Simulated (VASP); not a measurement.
# Nb2AlC (P6_3/mmc) in VASP: notebook

Runs on Nb2AlC. Level: r2SCAN. Tasks: single point.

Program: VASP 6.6.1. These are calculated values, not measurements. Logs are shortened: lines on timing, memory, paths and dates and some standing lists are left out, and cuts for length are marked.

**1. The cell of the first run**

It takes space group P6_3/mmc (No. 194, hexagonal). The conventional cell has a = 3.105 Å, b = 3.105 Å, c = 13.954 Å, α = 90.00°, β = 90.00°, γ = 120.00°. Within 4.0 Å of Al (site symmetry -6m2) lie 6 Nb at 2.87 Å and 6 Al at 3.11 Å and 6 C at 3.92 Å. Nb (site symmetry 3m) has 3 C at 2.18 Å and 3 Al at 2.87 Å within 2.9 Å. Within 2.9 Å of C (site symmetry -3m) lie 6 Nb at 2.18 Å.

**2. Single point, r2SCAN**

File POSCAR:

```
Nb2AlC
1.0
    3.1050982813      0.0000000000      0.0000000000
   -1.5525491406      2.6890939928      0.0000000000
    0.0000000000      0.0000000000     13.9539507817
Al Nb C
2 4 2
Direct
    0.3333333282      0.6666666718      0.7500000000
    0.6666666718      0.3333333282      0.2500000000
    0.3333333323      0.6666666677      0.0891944144
    0.6666666677      0.3333333323      0.5891944144
    0.6666666677      0.3333333323      0.9108055856
    0.3333333323      0.6666666677      0.4108055856
    0.0000000000      0.0000000000      0.0000000000
    0.0000000000      0.0000000000      0.5000000000
```

File INCAR.step1:

```
SYSTEM = Nb2AlC
PREC = Accurate
ENCUT = 660
ISMEAR = 1
SIGMA = 0.05
LREAL = .False.
LASPH = .True.
NELM = 120
NBANDS = 43
GGA = PE
ALGO = Normal
EDIFF = 1E-5
LWAVE = .True.
LCHARG = .False.
GGA_COMPAT = .False.
```

File INCAR.step2:

```
SYSTEM = Nb2AlC
PREC = Accurate
ENCUT = 660
EDIFF = 1E-6
ISMEAR = 1
SIGMA = 0.05
LREAL = .False.
LASPH = .True.
NELM = 120
ALGO = Normal
ISIF = 2
LWAVE = .False.
LCHARG = .True.
METAGGA = R2SCAN
LMIXTAU = .True.
LELF = .True.
LVHAR = .True.
NBANDS = 43
ISTART = 1
GGA_COMPAT = .False.
```

File KPOINTS:

```
regular mesh
0
Gamma
  11 11 3
  0 0 0
```

Potentials or basis: VASP PAW PBE potentials, release 64 (Al, Nb_sv, C).

Command:

```
> cat potpaw_PBE.64/Al/POTCAR potpaw_PBE.64/Nb_sv/POTCAR potpaw_PBE.64/C/POTCAR > POTCAR
> cp INCAR.step1 INCAR
> mpirun -np 1 vasp_std > vasp.out
> cp INCAR.step2 INCAR
> mpirun -np 1 vasp_std > vasp.out
```

OUTCAR:

```text
SYSTEM = Nb2AlC
   PREC = Accurate
   ENCUT = 660
   EDIFF = 1E-6
   ISMEAR = 1
   LREAL = .False.
   LASPH = .True.
   NELM = 120
   ISIF = 2
   METAGGA = R2SCAN
   ISTART = 1

 ion  position               nearest neighbor table
   1  0.333  0.667  0.750-   4 2.87   5 2.87   4 2.87   5 2.87   4 2.87   5 2.87
   2  0.667  0.333  0.250-   3 2.87   6 2.87   3 2.87   6 2.87   3 2.87   6 2.87
   3  0.333  0.667  0.089-   7 2.18   7 2.18   7 2.18   2 2.87   2 2.87   2 2.87
   4  0.667  0.333  0.589-   8 2.18   8 2.18   8 2.18   1 2.87   1 2.87   1 2.87
   5  0.667  0.333  0.911-   7 2.18   7 2.18   7 2.18   1 2.87   1 2.87   1 2.87
   6  0.333  0.667  0.411-   8 2.18   8 2.18   8 2.18   2 2.87   2 2.87   2 2.87
   7  0.000  0.000  0.000-   3 2.18   5 2.18   3 2.18   5 2.18   5 2.18   3 2.18
   8  0.000  0.000  0.500-   4 2.18   6 2.18   6 2.18   4 2.18   4 2.18   6 2.18

  LATTYP: Found a hexagonal cell.
 ALAT       =     3.1050982813
 C/A-ratio  =     4.4938837736

  Lattice vectors:

 A1 = (   3.1050982813,   0.0000000000,   0.0000000000)
 A2 = (  -1.5525491406,   2.6890939928,   0.0000000000)
 A3 = (   0.0000000000,   0.0000000000,  13.9539507817)

Analysis of symmetry for initial positions (statically):
=====================================================================
 Subroutine PRICEL returns:
 Original cell was already a primitive cell.

 Routine SETGRP: Setting up the symmetry group for a
 hexagonal supercell.

 Subroutine GETGRP returns: Found 24 space group operations
 (whereof 12 operations were pure point group operations)
 out of a pool of 24 trial point group operations.

The static configuration has the point symmetry D_3d.
 The point group associated with its full space group is D_6h.

Analysis of symmetry for dynamics (positions and initial velocities):
=====================================================================
 Subroutine PRICEL returns:
 Original cell was already a primitive cell.

 Routine SETGRP: Setting up the symmetry group for a
 hexagonal supercell.

 Subroutine GETGRP returns: Found 24 space group operations
 (whereof 12 operations were pure point group operations)
 out of a pool of 24 trial point group operations.

The dynamic configuration has the point symmetry D_3d.
 The point group associated with its full space group is D_6h.

 Subroutine INISYM returns: Found 24 space group operations
 (whereof 12 operations are pure point group operations),
 and found     1 'primitive' translations

----------------------------------------------------------------------------------------

                                     Primitive cell

  volume of cell :     116.5141

  direct lattice vectors                    reciprocal lattice vectors
     3.105098281  0.000000000  0.000000000     0.322050998  0.185936230  0.000000000
    -1.552549141  2.689093993  0.000000000     0.000000000  0.371872461  0.000000000
     0.000000000  0.000000000 13.953950782     0.000000000  0.000000000  0.071664292

  length of vectors
     3.105098281  3.105098281 13.953950782     0.371872461  0.371872461  0.071664292

  position of ions in fractional coordinates (direct lattice)
     0.333333328  0.666666672  0.750000000
     0.666666672  0.333333328  0.250000000
     0.333333332  0.666666668  0.089194414
     0.666666668  0.333333332  0.589194414
     0.666666668  0.333333332  0.910805586
     0.333333332  0.666666668  0.410805586
     0.000000000  0.000000000  0.000000000
     0.000000000  0.000000000  0.500000000

  ion indices of the primitive-cell ions
   primitive index   ion index
                 1           1
                 2           2
                 3           3
                 4           4
                 5           5
                 6           6
                 7           7
                 8           8

----------------------------------------------------------------------------------------

 KPOINTS: regular mesh

Automatic generation of k-mesh.
 Grid dimensions read from file:
 generate k-points for:   11   11    3

 Generating k-lattice:

  Cartesian coordinates                     Fractional coordinates (reciprocal lattice)
     0.029277363  0.016903294  0.000000000     0.090909091  0.000000000  0.000000000
     0.000000000  0.033806587  0.000000000     0.000000000  0.090909091  0.000000000
     0.000000000  0.000000000  0.023888097     0.000000000  0.000000000  0.333333333

  Length of vectors
     0.033806587  0.033806587  0.023888097

  Shift w.r.t. Gamma in fractional coordinates (k-lattice)
     0.000000000  0.000000000  0.000000000

 Subroutine IBZKPT returns following result:
 ===========================================

 Found     32 irreducible k-points:

 Following reciprocal coordinates:
            Coordinates               Weight
  0.000000  0.000000  0.000000      1.000000
  0.090909  0.000000  0.000000      6.000000
  0.181818  0.000000  0.000000      6.000000
  0.272727  0.000000  0.000000      6.000000
  0.363636  0.000000  0.000000      6.000000
  0.454545  0.000000  0.000000      6.000000
[... 16 lines left out ...]
  0.090909  0.090909  0.333333     12.000000
  0.181818  0.090909  0.333333     24.000000
 [... further k-points ...]
   k-points           NKPTS =     32   k-points in BZ     NKDIM =     32   number of bands    NBANDS=     43
   number of dos      NEDOS =    301   number of ions     NIONS =      8
   total plane-waves  NPLWV =  94080
   dimension x,y,z NGX =    28 NGY =   28 NGZ =  120
   dimension x,y,z NGXF=    56 NGYF=   56 NGZF=  240
   ions per type =               2   4   2
   NGX,Y,Z   is equivalent  to a cutoff of  14.99, 14.99, 14.30 a.u.
   NGXF,Y,Z  is equivalent  to a cutoff of  29.98, 29.98, 28.59 a.u.
 SYSTEM =  Nb2AlC
   PREC   = accura    normal or accurate (medium, high low for compatibility)
   ISTART =      1    job   : 0-new  1-cont  2-samecut
   ICHARG =      0    charge: 1-file 2-atom 10-const
   ISPIN  =      1    spin polarized calculation?
   LNONCOLLINEAR =      F non collinear calculations
   LSORBIT =      F    spin-orbit coupling
   LASPH  =      T    aspherical Exc in radial PAW
   ENCUT  =  660.0 eV  48.51 Ry    6.96 a.u.   6.50  6.50 29.23*2*pi/ulx,y,z
   NELM   =    120;   NELMIN=  2; NELMDL=  0     # of ELM steps
   EDIFF  = 0.1E-05   stopping-criterion for ELM
   LREAL  =      F    real-space projection
   EDIFFG = 0.1E-04   stopping-criterion for IOM
   NSW    =      0    number of steps for IOM
   IBRION =     -1    ionic relax: 0-MD 1-quasi-New 2-CG
   NFREE  =      0    steps in history (QN), initial steepest desc. (CG)
   ISIF   =      2    stress and relaxation
   ISYM   =      2    0-nonsym 1-usesym 2-fastsym
   POTIM  = 0.5000    time-step for ionic-motion
   TEBEG  =    0.0;   TEEND  =   0.0 temperature during run
   PSTRESS=    0.0 pullay stress
   NELECT =      66.0000    total number of electrons
   NUPDOWN=      -1.0000    fix difference up-down
   EMIN   =  10.00;   EMAX   =-10.00  energy-range for DOS
   EFERMI =   0.00;   METHOD = LEGACY
   ISMEAR =     1;   SIGMA  =   0.05  broadening in eV -4-tet -1-fermi 0-gaus
   EFERMI_NEDOS =   21; number of points for ismear=-14 and -15
   IALGO  =     38    algorithm
   IMIX   =      4    mixing-type and parameters
     AMIX     =   0.40;   BMIX     =  1.00
     AMIX_MAG =   1.60;   BMIX_MAG =  1.00
  volume/ion in A,a.u.               =      14.56        98.28
  Fermi-wavevector in a.u.,A,eV,Ry     =   1.354555  2.559738 24.964231  1.834819
  Thomas-Fermi vector in A             =   2.481717
   LORBIT       =      0    0 simple, 1 ext, 2 COOP (PROOUT), +10 PAW based schemes
   METAGGA = R2SCAN    functional components
   LHFCALC =     F    Hartree Fock is set to
   AEXX    =    0.0000 exact exchange contribution
   IVDW    =     0    specifies the selected vdW correction
   LEPSILON=     F    determine dielectric tensor
   LRPA    =     F    only Hartree local field effects (RPA)
 non-spin polarized calculation
 Methfessel and Paxton  Order N= 1 SIGMA  =   0.05
  energy-cutoff  :      660.00
  volume of cell :      116.51
 maximum number of plane-waves:      4546
 NGX is ok and might be reduce to    28
   NGX = 13   NGY = 13   NGZ = 59

 number of electron      65.9999998 magnetization

 Free energy of the ion-electron system (eV)
  ---------------------------------------------------
  ext. energy  EPLUGINS =         0.00000000
  ---------------------------------------------------
  free energy    TOTEN  =      -137.56392786 eV

  energy without entropy =     -137.56433355  energy(sigma->0) =     -137.56406309

 E-fermi :  10.4671     XC(G=0): -12.8728

 val. band max:       10.3704203597   @ k =   0.0909   0.0000   0.0000
 cond. band min:      10.4738314320   @ k =   0.0909   0.0909   0.0000
 fundamental gap:      0.1034110723
 Fermi energy:        10.4670534504

 k-point     1 :       0.0000    0.0000    0.0000
  band No.  band energies     occupation
      1     -46.6082      2.00000
      2     -46.6080      2.00000
      3     -46.5230      2.00000
      4     -46.5228      2.00000
      5     -22.3762      2.00000
      6     -22.3684      2.00000
[... 35 lines left out ...]
     42      12.6756      0.00000
     43      13.5399      0.00000

 k-point     2 :       0.0909    0.0000    0.0000
  band No.  band energies     occupation
      1     -46.5994      2.00000
      2     -46.5992      2.00000
      3     -46.5172      2.00000
      4     -46.5170      2.00000
      5     -22.3597      2.00000
      6     -22.3523      2.00000
[... 35 lines left out ...]
     42      12.8643      0.00000
     43      14.1765      0.00000

 k-point     3 :       0.1818    0.0000    0.0000
  band No.  band energies     occupation
      1     -46.5753      2.00000
      2     -46.5751      2.00000
      3     -46.5019      2.00000
      4     -46.5017      2.00000
      5     -22.3186      2.00000
      6     -22.3123      2.00000
[... 35 lines left out ...]
     42      13.0804      0.00000
     43      14.8877      0.00000

 k-point     4 :       0.2727    0.0000    0.0000
  band No.  band energies     occupation
      1     -46.5426      2.00000
      2     -46.5424      2.00000
      3     -46.4827      2.00000
      4     -46.4825      2.00000
      5     -22.2864      2.00000
      6     -22.2823      2.00000
[... 863 lines left out ...]
     42      14.2003      0.00000
     43      14.3350      0.00000

 k-point    23 :       0.0909    0.0909    0.3333
  band No.  band energies     occupation
      1     -46.5828      2.00000
      2     -46.5828      2.00000
      3     -46.5066      2.00000
      4     -46.5065      2.00000
      5     -22.3291      2.00000
      6     -22.3257      2.00000
[... 35 lines left out ...]
     42      13.0750      0.00000
     43      14.8352      0.00000

 k-point    24 :       0.1818    0.0909    0.3333
  band No.  band energies     occupation
      1     -46.5544      2.00000
      2     -46.5544      2.00000
      3     -46.4894      2.00000
      4     -46.4893      2.00000
      5     -22.2900      2.00000
      6     -22.2874      2.00000
[... 35 lines left out ...]
     42      13.5322      0.00000
     43      15.1482      0.00000

 [... further k-points ...]

------------------------ aborting loop because EDIFF is reached ----------------------------------------

  FORCE on cell =-STRESS in cart. coord.  units (eV):
  Direction    XX          YY          ZZ          XY          YZ          ZX
  --------------------------------------------------------------------------------------
  -------------------------------------------------------------------------------------
  Total       -0.1930970     -0.1930970     -0.3118494     -0.0000000      0.0000000      0.0000000
  in kB       -2.6552633     -2.6552633     -4.2882198     -0.0000000      0.0000000      0.0000000
  external PRESSURE =      -3.1995821 kB  Pullay stress =       0.0000000 kB

 VOLUME and BASIS-vectors are now :
 -----------------------------------------------------------------------------
  energy-cutoff  :      660.00
  volume of cell :      116.51
      direct lattice vectors                 reciprocal lattice vectors
     3.105098281  0.000000000  0.000000000     0.322050998  0.185936230  0.000000000
    -1.552549141  2.689093993  0.000000000     0.000000000  0.371872461  0.000000000
     0.000000000  0.000000000 13.953950782     0.000000000  0.000000000  0.071664292

 POSITION                                       TOTAL-FORCE (eV/Angst)
 -----------------------------------------------------------------------------------
     -0.00000      1.79273     10.46546        -0.000000     -0.000000      0.000000
      1.55255      0.89636      3.48849        -0.000000     -0.000000      0.000000
     -0.00000      1.79273      1.24461        -0.000000     -0.000000     -0.005361
      1.55255      0.89636      8.22159         0.000000      0.000000     -0.005361
      1.55255      0.89636     12.70934         0.000000      0.000000      0.005361
     -0.00000      1.79273      5.73236        -0.000000     -0.000000      0.005361
      0.00000      0.00000      0.00000        -0.000000     -0.000000      0.000000
      0.00000      0.00000      6.97698        -0.000000     -0.000000      0.000000
 -----------------------------------------------------------------------------------
    total drift:                               -0.000035      0.000020     -0.000001

  FREE ENERGIE OF THE ION-ELECTRON SYSTEM (eV)
  ---------------------------------------------------
  free  energy   TOTEN  =      -137.5639278584 eV

  energy  without entropy=     -137.5643335500  energy(sigma->0) =     -137.56406309
```

Wall time 13 min (1 thread of Oxide Virtual Turin-like, shared host); peak memory 0.42 GiB.

Results:

```
Free energy            : -137.5639 eV
Pressure               : -0.3 GPa
Largest force          : 0.005 eV/Å
Band gap on the k mesh : zero (bands 33 and 34 overlap by 2.01 eV)
```

Forces in eV/Å, atoms in the order of the input:
```
Al   0.000  0.000  0.000
Al   0.000  0.000  0.000
Nb   0.000  0.000 -0.005
Nb   0.000  0.000 -0.005
Nb   0.000  0.000  0.005
Nb   0.000  0.000  0.005
C    0.000  0.000  0.000
C    0.000  0.000  0.000
```

Stress tensor (GPa, compression positive):
```
-0.27  0.00  0.00
 0.00 -0.27  0.00
 0.00  0.00 -0.43
```

Levels at points of the mesh, in eV from the Fermi level:
```tsv
k point	band 29	band 30	band 31	band 32	band 33	band 34	band 35	band 36	band 37	band 38
(0.00, 0.00, 0.00)	-1.63	-0.99	-0.32	-0.32	-0.29	-0.29	1.05	1.05	1.15	1.15
```

Caveat: the PAW data sets were made with another functional, which shifts forces and pressure a little.

**3. Single point, r2SCAN**

This run uses another cell than the first one, of 14.71 Å³/atom.

File POSCAR:

```
Nb2AlC
1.0
    3.1225695200      0.0000000000      0.0000000000
   -1.5612847600      2.7042245300      0.0000000000
    0.0000000000      0.0000000000     13.9380655300
Al Nb C
2 4 2
Direct
    0.3333333282      0.6666666691      0.7500000002
    0.6666666686      0.3333333309      0.2499999998
    0.3333333282      0.6666666691      0.0897486001
    0.6666666686      0.3333333309      0.5897485998
    0.6666666686      0.3333333309      0.9102513999
    0.3333333282      0.6666666691      0.4102514002
    0.0000000000      0.0000000000      0.0000000000
    0.0000000000      0.0000000000      0.4999999996
```

File INCAR.step1:

```
SYSTEM = Nb2AlC
PREC = Accurate
ENCUT = 660
ISMEAR = 1
SIGMA = 0.05
LREAL = .FALSE.
LASPH = .TRUE.
NELM = 120
NBANDS = 43
GGA = PE
ALGO = Normal
EDIFF = 1E-5
LWAVE = .TRUE.
LCHARG = .FALSE.
GGA_COMPAT = .FALSE.
```

File INCAR.step2:

```
SYSTEM = Nb2AlC
PREC = Accurate
ENCUT = 660
EDIFF = 1E-6
ISMEAR = 1
SIGMA = 0.05
LREAL = .FALSE.
LASPH = .TRUE.
NELM = 120
ALGO = Normal
ISIF = 2
LWAVE = .FALSE.
LCHARG = .TRUE.
METAGGA = R2SCAN
LMIXTAU = .TRUE.
LELF = .TRUE.
LVHAR = .TRUE.
NBANDS = 43
ISTART = 1
GGA_COMPAT = .FALSE.
```

File KPOINTS:

```
regular mesh
0
G
  11 11 3
  0 0 0
```

Potentials or basis: VASP PAW PBE potentials, release 64 (Al, Nb_sv, C).

Command:

```
> cat potpaw_PBE.64/Al/POTCAR potpaw_PBE.64/Nb_sv/POTCAR potpaw_PBE.64/C/POTCAR > POTCAR
> cp INCAR.step1 INCAR
> mpirun -np 1 vasp_std > vasp.out
> cp INCAR.step2 INCAR
> mpirun -np 1 vasp_std > vasp.out
```

Wall time 12 min (1 thread of Oxide Virtual Turin-like, shared host); peak memory 0.41 GiB.

It converged, with:

```yaml
Free_energy: -137.5472 eV
Pressure: -2.8 GPa
Largest_force: 0.294 eV/Å
Band_gap_on_the_k_mesh: zero (bands 33 and 34 overlap by 2.01 eV)
```

Forces in eV/Å, atoms in the order of the input:
```
Al   0.000  0.000  0.000
Al   0.000  0.000  0.000
Nb   0.000  0.000 -0.294
Nb   0.000  0.000 -0.294
Nb   0.000  0.000  0.294
Nb   0.000  0.000  0.294
C    0.000  0.000  0.000
C    0.000  0.000  0.000
```

Stress tensor (GPa, compression positive):
```
-3.11  0.00  0.00
 0.00 -3.11  0.00
 0.00  0.00 -2.25
```

Levels at points of the mesh, in eV from the Fermi level:
```
           k point  band 30  band 31  band 32  band 33  band 34  band 35  band 36  band 37
(0.00, 0.00, 0.00)    -0.92    -0.31    -0.31    -0.28    -0.28     1.01     1.01     1.13
```

Caveat: the PAW data sets were made with another functional, which shifts forces and pressure a little.

The gap in the log of VASP goes by the Fermi energy; the results here count the filled bands.